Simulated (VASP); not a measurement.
# VPt (P4/mmm) in VASP: further runs

The runs below take VPt through single point, with r2SCAN.

Everything below comes from runs of VASP 6.6.1. Logs are shortened: lines on timing, memory, paths and dates and some standing lists are left out, and cuts for length are marked.

## Step 1: The cell of the first run

It takes space group P4/mmm (No. 123, tetragonal). The conventional cell has a = 2.710 Å, b = 2.710 Å, c = 3.926 Å, α = 90.00°, β = 90.00°, γ = 90.00°. V (site symmetry 4/mmm) has 4 V at 2.71 Å and 8 Pt at 2.74 Å within 3.6 Å. Pt (site symmetry 4/mmm) has 4 Pt at 2.71 Å and 8 V at 2.74 Å within 3.6 Å.

## Step 2: Single point, r2SCAN (14.42 Å³/atom)

File POSCAR:

```
VPt
1.0
    2.7103358664      0.0000000000      0.0000000000
    0.0000000000      2.7103358664      0.0000000000
    0.0000000000      0.0000000000      3.9261904577
V Pt
1 1
Direct
    0.5000000000      0.5000000000      0.5000000000
    0.0000000000      0.0000000000      0.0000000000
```

File INCAR.step1:

```
PREC = Accurate
ENCUT = 520
ISMEAR = 0
SIGMA = 0.1
LREAL = F
LASPH = T
NELM = 80
NBANDS = 18
GGA = PE
ALGO = Normal
EDIFF = 1E-4
LWAVE = T
LCHARG = F
```

File INCAR.step2:

```
PREC = Accurate
ENCUT = 520
EDIFF = 1E-7
ISMEAR = 0
SIGMA = 0.1
LREAL = F
LASPH = T
NELM = 80
ALGO = Normal
ISIF = 2
LWAVE = F
LCHARG = T
METAGGA = R2SCAN
LMIXTAU = T
LELF = T
LVHAR = T
NBANDS = 18
ISTART = 1
```

File KPOINTS:

```
Automatic mesh
0
Gamma
  16 16 12
```

Potentials or basis: VASP PAW PBE potentials, release 64 (V_sv, Pt).

Command:

```
$ cat potpaw_PBE.64/V_sv/POTCAR potpaw_PBE.64/Pt/POTCAR > POTCAR
$ cp INCAR.step1 INCAR
$ mpirun -np 1 vasp_std > vasp.out
$ cp INCAR.step2 INCAR
$ mpirun -np 1 vasp_std > vasp.out
```

OUTCAR:

```text
PREC = Accurate
   ENCUT = 520
   EDIFF = 1E-7
   ISMEAR = 0
   LREAL = F
   LASPH = T
   NELM = 80
   ISIF = 2
   METAGGA = R2SCAN
   ISTART = 1

 ion  position               nearest neighbor table
   1  0.500  0.500  0.500-   2 2.74   2 2.74   2 2.74   2 2.74   2 2.74   2 2.74   2 2.74   2 2.74

   2  0.000  0.000  0.000-   1 2.74   1 2.74   1 2.74   1 2.74   1 2.74   1 2.74   1 2.74   1 2.74

  LATTYP: Found a simple tetragonal cell.
 ALAT       =     2.7103358664
 C/A-ratio  =     1.4485992332

  Lattice vectors:

 A1 = (   2.7103358664,   0.0000000000,   0.0000000000)
 A2 = (   0.0000000000,   2.7103358664,   0.0000000000)
 A3 = (   0.0000000000,   0.0000000000,   3.9261904577)

Analysis of symmetry for initial positions (statically):
=====================================================================
 Subroutine PRICEL returns:
 Original cell was already a primitive cell.

 Routine SETGRP: Setting up the symmetry group for a
 simple tetragonal supercell.

 Subroutine GETGRP returns: Found 16 space group operations
 (whereof 16 operations were pure point group operations)
 out of a pool of 16 trial point group operations.

The static configuration has the point symmetry D_4h.

Analysis of symmetry for dynamics (positions and initial velocities):
=====================================================================
 Subroutine PRICEL returns:
 Original cell was already a primitive cell.

 Routine SETGRP: Setting up the symmetry group for a
 simple tetragonal supercell.

 Subroutine GETGRP returns: Found 16 space group operations
 (whereof 16 operations were pure point group operations)
 out of a pool of 16 trial point group operations.

The dynamic configuration has the point symmetry D_4h.

 Subroutine INISYM returns: Found 16 space group operations
 (whereof 16 operations are pure point group operations),
 and found     1 'primitive' translations

----------------------------------------------------------------------------------------

                                     Primitive cell

  volume of cell :      28.8415

  direct lattice vectors                    reciprocal lattice vectors
     2.710335866  0.000000000  0.000000000     0.368957963  0.000000000  0.000000000
     0.000000000  2.710335866  0.000000000     0.000000000  0.368957963  0.000000000
     0.000000000  0.000000000  3.926190458     0.000000000  0.000000000  0.254699819

  length of vectors
     2.710335866  2.710335866  3.926190458     0.368957963  0.368957963  0.254699819

  position of ions in fractional coordinates (direct lattice)
     0.500000000  0.500000000  0.500000000
     0.000000000  0.000000000  0.000000000

  ion indices of the primitive-cell ions
   primitive index   ion index
                 1           1
                 2           2

----------------------------------------------------------------------------------------

 KPOINTS: Automatic mesh

Automatic generation of k-mesh.
 Grid dimensions read from file:
 generate k-points for:   16   16   12

 Generating k-lattice:

  Cartesian coordinates                     Fractional coordinates (reciprocal lattice)
     0.023059873  0.000000000  0.000000000     0.062500000  0.000000000  0.000000000
     0.000000000  0.023059873  0.000000000     0.000000000  0.062500000  0.000000000
     0.000000000  0.000000000  0.021224985     0.000000000  0.000000000  0.083333333

  Length of vectors
     0.023059873  0.023059873  0.021224985

  Shift w.r.t. Gamma in fractional coordinates (k-lattice)
     0.000000000  0.000000000  0.000000000

 Subroutine IBZKPT returns following result:
 ===========================================

 Found    315 irreducible k-points:

 Following reciprocal coordinates:
            Coordinates               Weight
  0.000000  0.000000  0.000000      1.000000
  0.062500  0.000000  0.000000      4.000000
  0.125000  0.000000  0.000000      4.000000
  0.187500  0.000000  0.000000      4.000000
  0.250000  0.000000  0.000000      4.000000
  0.312500  0.000000  0.000000      4.000000
[... 16 lines left out ...]
  0.437500  0.125000  0.000000      8.000000
  0.500000  0.125000  0.000000      4.000000
 [... further k-points ...]
   k-points           NKPTS =    315   k-points in BZ     NKDIM =    315   number of bands    NBANDS=     18
   number of dos      NEDOS =    301   number of ions     NIONS =      2
   total plane-waves  NPLWV =  12000
   dimension x,y,z NGX =    20 NGY =   20 NGZ =   30
   dimension x,y,z NGXF=    40 NGYF=   40 NGZF=   60
   ions per type =               1   1
   NGX,Y,Z   is equivalent  to a cutoff of  12.27, 12.27, 12.70 a.u.
   NGXF,Y,Z  is equivalent  to a cutoff of  24.54, 24.54, 25.41 a.u.
 SYSTEM =  unknown system
   PREC   = accura    normal or accurate (medium, high low for compatibility)
   ISTART =      1    job   : 0-new  1-cont  2-samecut
   ICHARG =      0    charge: 1-file 2-atom 10-const
   ISPIN  =      1    spin polarized calculation?
[... 93 lines left out ...]
     17      21.0698      0.00000
     18      22.2573      0.00000

 k-point     4 :       0.1875    0.0000    0.0000
  band No.  band energies     occupation
      1     -56.3102      2.00000
      2     -29.1830      2.00000
      3     -28.8460      2.00000
      4     -28.6974      2.00000
      5       1.9948      2.00000
      6       4.5749      2.00000
[... 10 lines left out ...]
     17      20.1058      0.00000
     18      21.5828      0.00000

 k-point     5 :       0.2500    0.0000    0.0000
  band No.  band energies     occupation
      1     -56.2998      2.00000
      2     -29.1752      2.00000
      3     -28.9302      2.00000
      4     -28.6905      2.00000
      5       2.6145      2.00000
      6       4.8401      2.00000
[... 10 lines left out ...]
     17      18.6790      0.00000
     18      21.3893      0.00000

 k-point     6 :       0.3125    0.0000    0.0000
  band No.  band energies     occupation
      1     -56.2895      2.00000
      2     -29.1674      2.00000
      3     -29.0136      2.00000
      4     -28.6835      2.00000
      5       3.2544      2.00000
      6       5.1623      2.00000
[... 10 lines left out ...]
     17      19.1015      0.00000
     18      21.3715      0.00000

 k-point     7 :       0.3750    0.0000    0.0000
  band No.  band energies     occupation
      1     -56.2806      2.00000
      2     -29.1607      2.00000
      3     -29.0838      2.00000
      4     -28.6777      2.00000
      5       3.8031      2.00000
      6       5.5213      2.00000
[... 10 lines left out ...]
     17      20.4848      0.00000
     18      21.5637      0.00000

 k-point     8 :       0.4375    0.0000    0.0000
  band No.  band energies     occupation
      1     -56.2747      2.00000
      2     -29.1563      2.00000
      3     -29.1304      2.00000
      4     -28.6737      2.00000
      5       4.1626      2.00000
      6       5.4832      2.00000
[... 10 lines left out ...]
     17      21.7555      0.00000
     18      22.0412      0.00000
[... 229 lines left out ...]
     17      20.5648      0.00000
     18      21.6509      0.00000

 k-point    20 :       0.2500    0.1250    0.0000
  band No.  band energies     occupation
      1     -56.2922      2.00000
      2     -29.1685      2.00000
      3     -28.9231      2.00000
      4     -28.7537      2.00000
      5       3.0494      2.00000
      6       5.1518      2.00000
[... 10 lines left out ...]
     17      19.2476      0.00000
     18      21.3216      0.00000

 k-point    21 :       0.3125    0.1250    0.0000
  band No.  band energies     occupation
      1     -56.2818      2.00000
      2     -29.1604      2.00000
      3     -29.0057      2.00000
      4     -28.7461      2.00000
      5       3.6870      2.00000
      6       5.4116      2.00000
[... 10 lines left out ...]
     17      19.3987      0.00000
     18      21.3219      0.00000

 k-point    22 :       0.3750    0.1250    0.0000
  band No.  band energies     occupation
      1     -56.2731      2.00000
      2     -29.1535      2.00000
      3     -29.0753      2.00000
      4     -28.7396      2.00000
      5       4.2636      2.00000
      6       5.6221      2.00000
[... 10 lines left out ...]
     17      20.6970      0.00000
     18      21.5482      0.00000

 k-point    23 :       0.4375    0.1250    0.0000
  band No.  band energies     occupation
      1     -56.2672      2.00000
      2     -29.1490      2.00000
      3     -29.1215      2.00000
      4     -28.7353      2.00000
      5       4.6956      2.00000
      6       5.4069      2.00000
[... 10 lines left out ...]
     17      21.9284      0.00000
     18      22.0649      0.00000

 k-point    24 :       0.5000    0.1250    0.0000
  band No.  band energies     occupation
      1     -56.2652      2.00000
      2     -29.1473      2.00000
      3     -29.1376      2.00000
      4     -28.7337      2.00000
      5       4.8698      2.00000
      6       5.3336      2.00000
[... 10 lines left out ...]
     17      22.6133      0.00000
     18      22.7304      0.00000

 [... further k-points ...]

------------------------ aborting loop because EDIFF is reached ----------------------------------------

  FORCE on cell =-STRESS in cart. coord.  units (eV):
  Direction    XX          YY          ZZ          XY          YZ          ZX
  --------------------------------------------------------------------------------------
  -------------------------------------------------------------------------------------
  Total       -1.2056244     -1.2056244     -1.2131142      0.0000000      0.0000000     -0.0000000
  in kB      -66.9738147    -66.9738147    -67.3898778      0.0000000      0.0000000     -0.0000000
  external PRESSURE =     -67.1125024 kB  Pullay stress =       0.0000000 kB

 VOLUME and BASIS-vectors are now :
 -----------------------------------------------------------------------------
  energy-cutoff  :      520.00
  volume of cell :       28.84
      direct lattice vectors                 reciprocal lattice vectors
     2.710335866  0.000000000  0.000000000     0.368957963  0.000000000  0.000000000
     0.000000000  2.710335866  0.000000000     0.000000000  0.368957963  0.000000000
     0.000000000  0.000000000  3.926190458     0.000000000  0.000000000  0.254699819

 POSITION                                       TOTAL-FORCE (eV/Angst)
 -----------------------------------------------------------------------------------
      1.35517      1.35517      1.96310         0.000000      0.000000      0.000000
      0.00000      0.00000      0.00000         0.000000      0.000000      0.000000
 -----------------------------------------------------------------------------------
    total drift:                               -0.000000      0.000000      0.000000

  FREE ENERGIE OF THE ION-ELECTRON SYSTEM (eV)
  ---------------------------------------------------
  free  energy   TOTEN  =       -66.8531476035 eV

  energy  without entropy=      -66.8448965877  energy(sigma->0) =      -66.84902210
```

Run time: 9.6 min. Hardware: 1 thread of Intel Xeon Platinum 8259CL at 2.50GHz (Skylake/Cascade Lake), shared host; peak memory 0.28 GiB.

What came out:

```yaml
Free_energy: -66.8531 eV
Pressure: -6.7 GPa
Band_gap_on_the_k_mesh: zero (an odd number of electrons rules out a gap without spin polarisation)
```

Levels at points of the mesh, in eV from the Fermi level:
```tsv
k point	band 8	band 9	band 10	band 11	band 12	band 13	band 14	band 15	band 16	band 17
(0.00, 0.00, 0.00)	-3.03	-3.03	-1.38	-1.30	0.14	1.87	2.18	2.18	2.48	10.57
(0.50, 0.00, 0.00)	-3.41	-3.22	-2.15	-1.74	-1.23	0.92	1.34	2.06	3.85	11.61
(0.50, 0.50, 0.00)	-5.61	0.35	0.95	1.95	1.95	2.08	2.36	2.36	2.93	9.16
(0.00, 0.00, 0.50)	-3.66	-2.56	-2.56	-1.89	-1.29	-0.09	0.96	0.96	2.33	16.33
(0.50, 0.00, 0.50)	-3.57	-2.77	-0.84	-0.51	-0.13	0.70	1.88	2.01	2.25	6.04
(0.50, 0.50, 0.50)	-2.70	-2.53	-1.72	-1.72	0.35	1.03	2.93	7.98	7.98	8.19
```

Caveat: the cell stands under tension; the PAW data sets were made with another functional, which shifts forces and pressure a little; spin-orbit coupling is left out, which moves the levels of the heavy elements.

## Step 3: Single point, r2SCAN (14.84 Å³/atom)

This run uses another cell than the first one, of 14.84 Å³/atom.

File POSCAR:

```
VPt
1.0
    2.7354432323      0.0000000000      0.0000000000
    0.0000000000      2.7354432323      0.0000000000
    0.0000000000      0.0000000000      3.9667133274
V Pt
1 1
Direct
    0.5000000000      0.5000000000      0.5000000000
    0.0000000000      0.0000000000      0.0000000000
```

File INCAR.step1:

```
SYSTEM = VPt
ALGO = Normal ; EDIFF = 1E-4
ENCUT = 520 ; GGA = PE
ISMEAR = 0 ; LASPH = .True.
LCHARG = .False. ; LREAL = .False.
LWAVE = .True. ; NBANDS = 18
NELM = 80 ; PREC = Accurate
SIGMA = 0.1
```

File INCAR.step2:

```
SYSTEM = VPt
ALGO = Normal ; EDIFF = 1E-6
ENCUT = 520 ; ISIF = 2
ISMEAR = 0 ; ISTART = 1
LASPH = .True. ; LCHARG = .False.
LMIXTAU = .True. ; LREAL = .False.
LWAVE = .False. ; METAGGA = R2SCAN
NBANDS = 18 ; NELM = 80
PREC = Accurate ; SIGMA = 0.1
```

File KPOINTS:

```
k-points
0
Gamma
  16 16 12
  0 0 0
```

Potentials or basis: VASP PAW PBE potentials, release 64 (V_sv, Pt).

Command:

```
$ cat potpaw_PBE.64/V_sv/POTCAR potpaw_PBE.64/Pt/POTCAR > POTCAR
$ cp INCAR.step1 INCAR
$ mpirun -np 1 vasp_std > vasp.out
$ cp INCAR.step2 INCAR
$ mpirun -np 1 vasp_std > vasp.out
```

It took 9.6 min on 1 thread of Intel Xeon Platinum 8259CL at 2.50GHz (Skylake/Cascade Lake), shared host; peak memory 0.28 GiB.

Results (log left out):

```
Free energy            : -66.8017 eV
Pressure               : -12.9 GPa
Band gap on the k mesh : zero (an odd number of electrons rules out a gap without spin polarisation)
```

Stress tensor (GPa, compression positive):
```
-12.87   0.00   0.00
  0.00 -12.87   0.00
  0.00   0.00 -12.95
```

Levels at points of the mesh, in eV from the Fermi level:
| k point | band 9 | band 10 | band 11 | band 12 | band 13 | band 14 | band 15 | band 16 |
| --- | --- | --- | --- | --- | --- | --- | --- | --- |
| (0.00, 0.00, 0.00) | -2.93 | -1.36 | -1.26 | 0.12 | 1.82 | 2.08 | 2.08 | 2.39 |
| (0.50, 0.00, 0.00) | -3.11 | -2.10 | -1.67 | -1.16 | 0.91 | 1.29 | 1.95 | 3.71 |
| (0.50, 0.50, 0.00) | 0.30 | 0.89 | 1.86 | 1.86 | 1.99 | 2.32 | 2.32 | 2.81 |
| (0.00, 0.00, 0.50) | -2.49 | -2.49 | -1.81 | -1.28 | -0.08 | 0.94 | 0.94 | 2.25 |
| (0.50, 0.00, 0.50) | -2.68 | -0.81 | -0.46 | -0.13 | 0.65 | 1.81 | 1.92 | 2.16 |
| (0.50, 0.50, 0.50) | -2.46 | -1.64 | -1.64 | 0.30 | 1.01 | 2.81 | 7.79 | 7.79 |

Caveat: the cell stands under tension; the PAW data sets were made with another functional, which shifts forces and pressure a little; spin-orbit coupling is left out, which moves the levels of the heavy elements.

## Step 4: Single point, r2SCAN (15.40 Å³/atom)

This run uses another cell than the first one, of 15.40 Å³/atom.

File POSCAR:

```
VPt
1.0
    2.7683372343      0.0000000000      0.0000000000
    0.0000000000      2.7683372343      0.0000000000
    0.0000000000      0.0000000000      4.0191578210
V Pt
1 1
Direct
    0.5000000000      0.5000000000      0.5000000000
    0.0000000000      0.0000000000      0.0000000000
```

File INCAR.step1:

```
PREC     = Accurate       # precision mode
ENCUT    = 520            # plane-wave cutoff, eV
ISMEAR   = 0              # smearing method
SIGMA    = 0.1            # smearing width, eV
LREAL    = False          # projectors in reciprocal space
LASPH    = True           # aspherical terms in the spheres
NELM     = 60             # most SCF steps
NBANDS   = 18             # bands
GGA      = PE             # functional
ALGO     = Normal         # electronic algorithm
EDIFF    = 1E-4           # SCF threshold, eV
LWAVE    = True           # write WAVECAR
LCHARG   = False          # write CHGCAR
```

File INCAR.step2:

```
PREC     = Accurate       # precision mode
ENCUT    = 520            # plane-wave cutoff, eV
EDIFF    = 1E-7           # SCF threshold, eV
ISMEAR   = 0              # smearing method
SIGMA    = 0.1            # smearing width, eV
LREAL    = False          # projectors in reciprocal space
LASPH    = True           # aspherical terms in the spheres
NELM     = 60             # most SCF steps
ALGO     = Normal         # electronic algorithm
ISIF     = 2              # what is computed and relaxed
LWAVE    = False          # write WAVECAR
LCHARG   = False          # write CHGCAR
METAGGA  = R2SCAN         # meta-GGA
LMIXTAU  = True         
NBANDS   = 18             # bands
ISTART   = 1
```

File KPOINTS:

```
regular mesh
0
Gamma
  16 16 12
```

Command:

```
$ cat potpaw_PBE.64/V_sv/POTCAR potpaw_PBE.64/Pt/POTCAR > POTCAR
$ cp INCAR.step1 INCAR
$ mpirun -np 1 vasp_std > vasp.out
$ cp INCAR.step2 INCAR
$ mpirun -np 1 vasp_std > vasp.out
```

Run time: 10 min. Hardware: 1 thread of Intel Xeon Platinum 8259CL at 2.50GHz (Skylake/Cascade Lake), shared host; peak memory 0.3 GiB.

Results (log left out):

- Free energy: -66.6877 eV
- Pressure: -19.6 GPa
- Band gap on the k mesh: zero (an odd number of electrons rules out a gap without spin polarisation)

Stress tensor (GPa, compression positive):
```
-19.58   0.00   0.00
  0.00 -19.58   0.00
  0.00   0.00 -19.68
```

Levels at points of the mesh, in eV from the Fermi level:
| k point | band 9 | band 10 | band 11 | band 12 | band 13 | band 14 | band 15 | band 16 |
| --- | --- | --- | --- | --- | --- | --- | --- | --- |
| (0.00, 0.00, 0.00) | -2.80 | -1.33 | -1.20 | 0.09 | 1.76 | 1.96 | 1.96 | 2.28 |
| (0.50, 0.00, 0.00) | -2.98 | -2.03 | -1.57 | -1.08 | 0.90 | 1.24 | 1.80 | 3.53 |
| (0.50, 0.50, 0.00) | 0.23 | 0.82 | 1.74 | 1.74 | 1.88 | 2.27 | 2.27 | 2.66 |
| (0.00, 0.00, 0.50) | -2.40 | -2.40 | -1.72 | -1.26 | -0.06 | 0.91 | 0.91 | 2.16 |
| (0.50, 0.00, 0.50) | -2.57 | -0.78 | -0.39 | -0.13 | 0.58 | 1.72 | 1.82 | 2.04 |
| (0.50, 0.50, 0.50) | -2.38 | -1.54 | -1.54 | 0.23 | 0.97 | 2.66 | 7.55 | 7.56 |

Caveat: the cell stands under tension; the PAW data sets were made with another functional, which shifts forces and pressure a little; spin-orbit coupling is left out, which moves the levels of the heavy elements.

## Step 5: Overview

```csv
cell,gap on the mesh (eV),pressure (GPa)
"a = 2.710, b = 2.710, c = 3.926 Å, 2 atoms",none,-6.7
"a = 2.735, b = 2.735, c = 3.967 Å, 2 atoms",none,-12.9
"a = 2.768, b = 2.768, c = 4.019 Å, 2 atoms",none,-19.6
```

Alike in all rows: task single point; level r2SCAN; potentials or basis VASP PAW PBE potentials, release 64 (V_sv, Pt); no spin polarisation; k mesh 16 × 16 × 12; cutoff (eV) 520; smearing gaussian 0.1 eV.

Caveats: the cell stands under tension; the PAW data sets were made with another functional, which shifts forces and pressure a little; spin-orbit coupling is left out, which moves the levels of the heavy elements.

Total energies depend on the potentials used, so only differences within one code and one set of settings carry meaning.
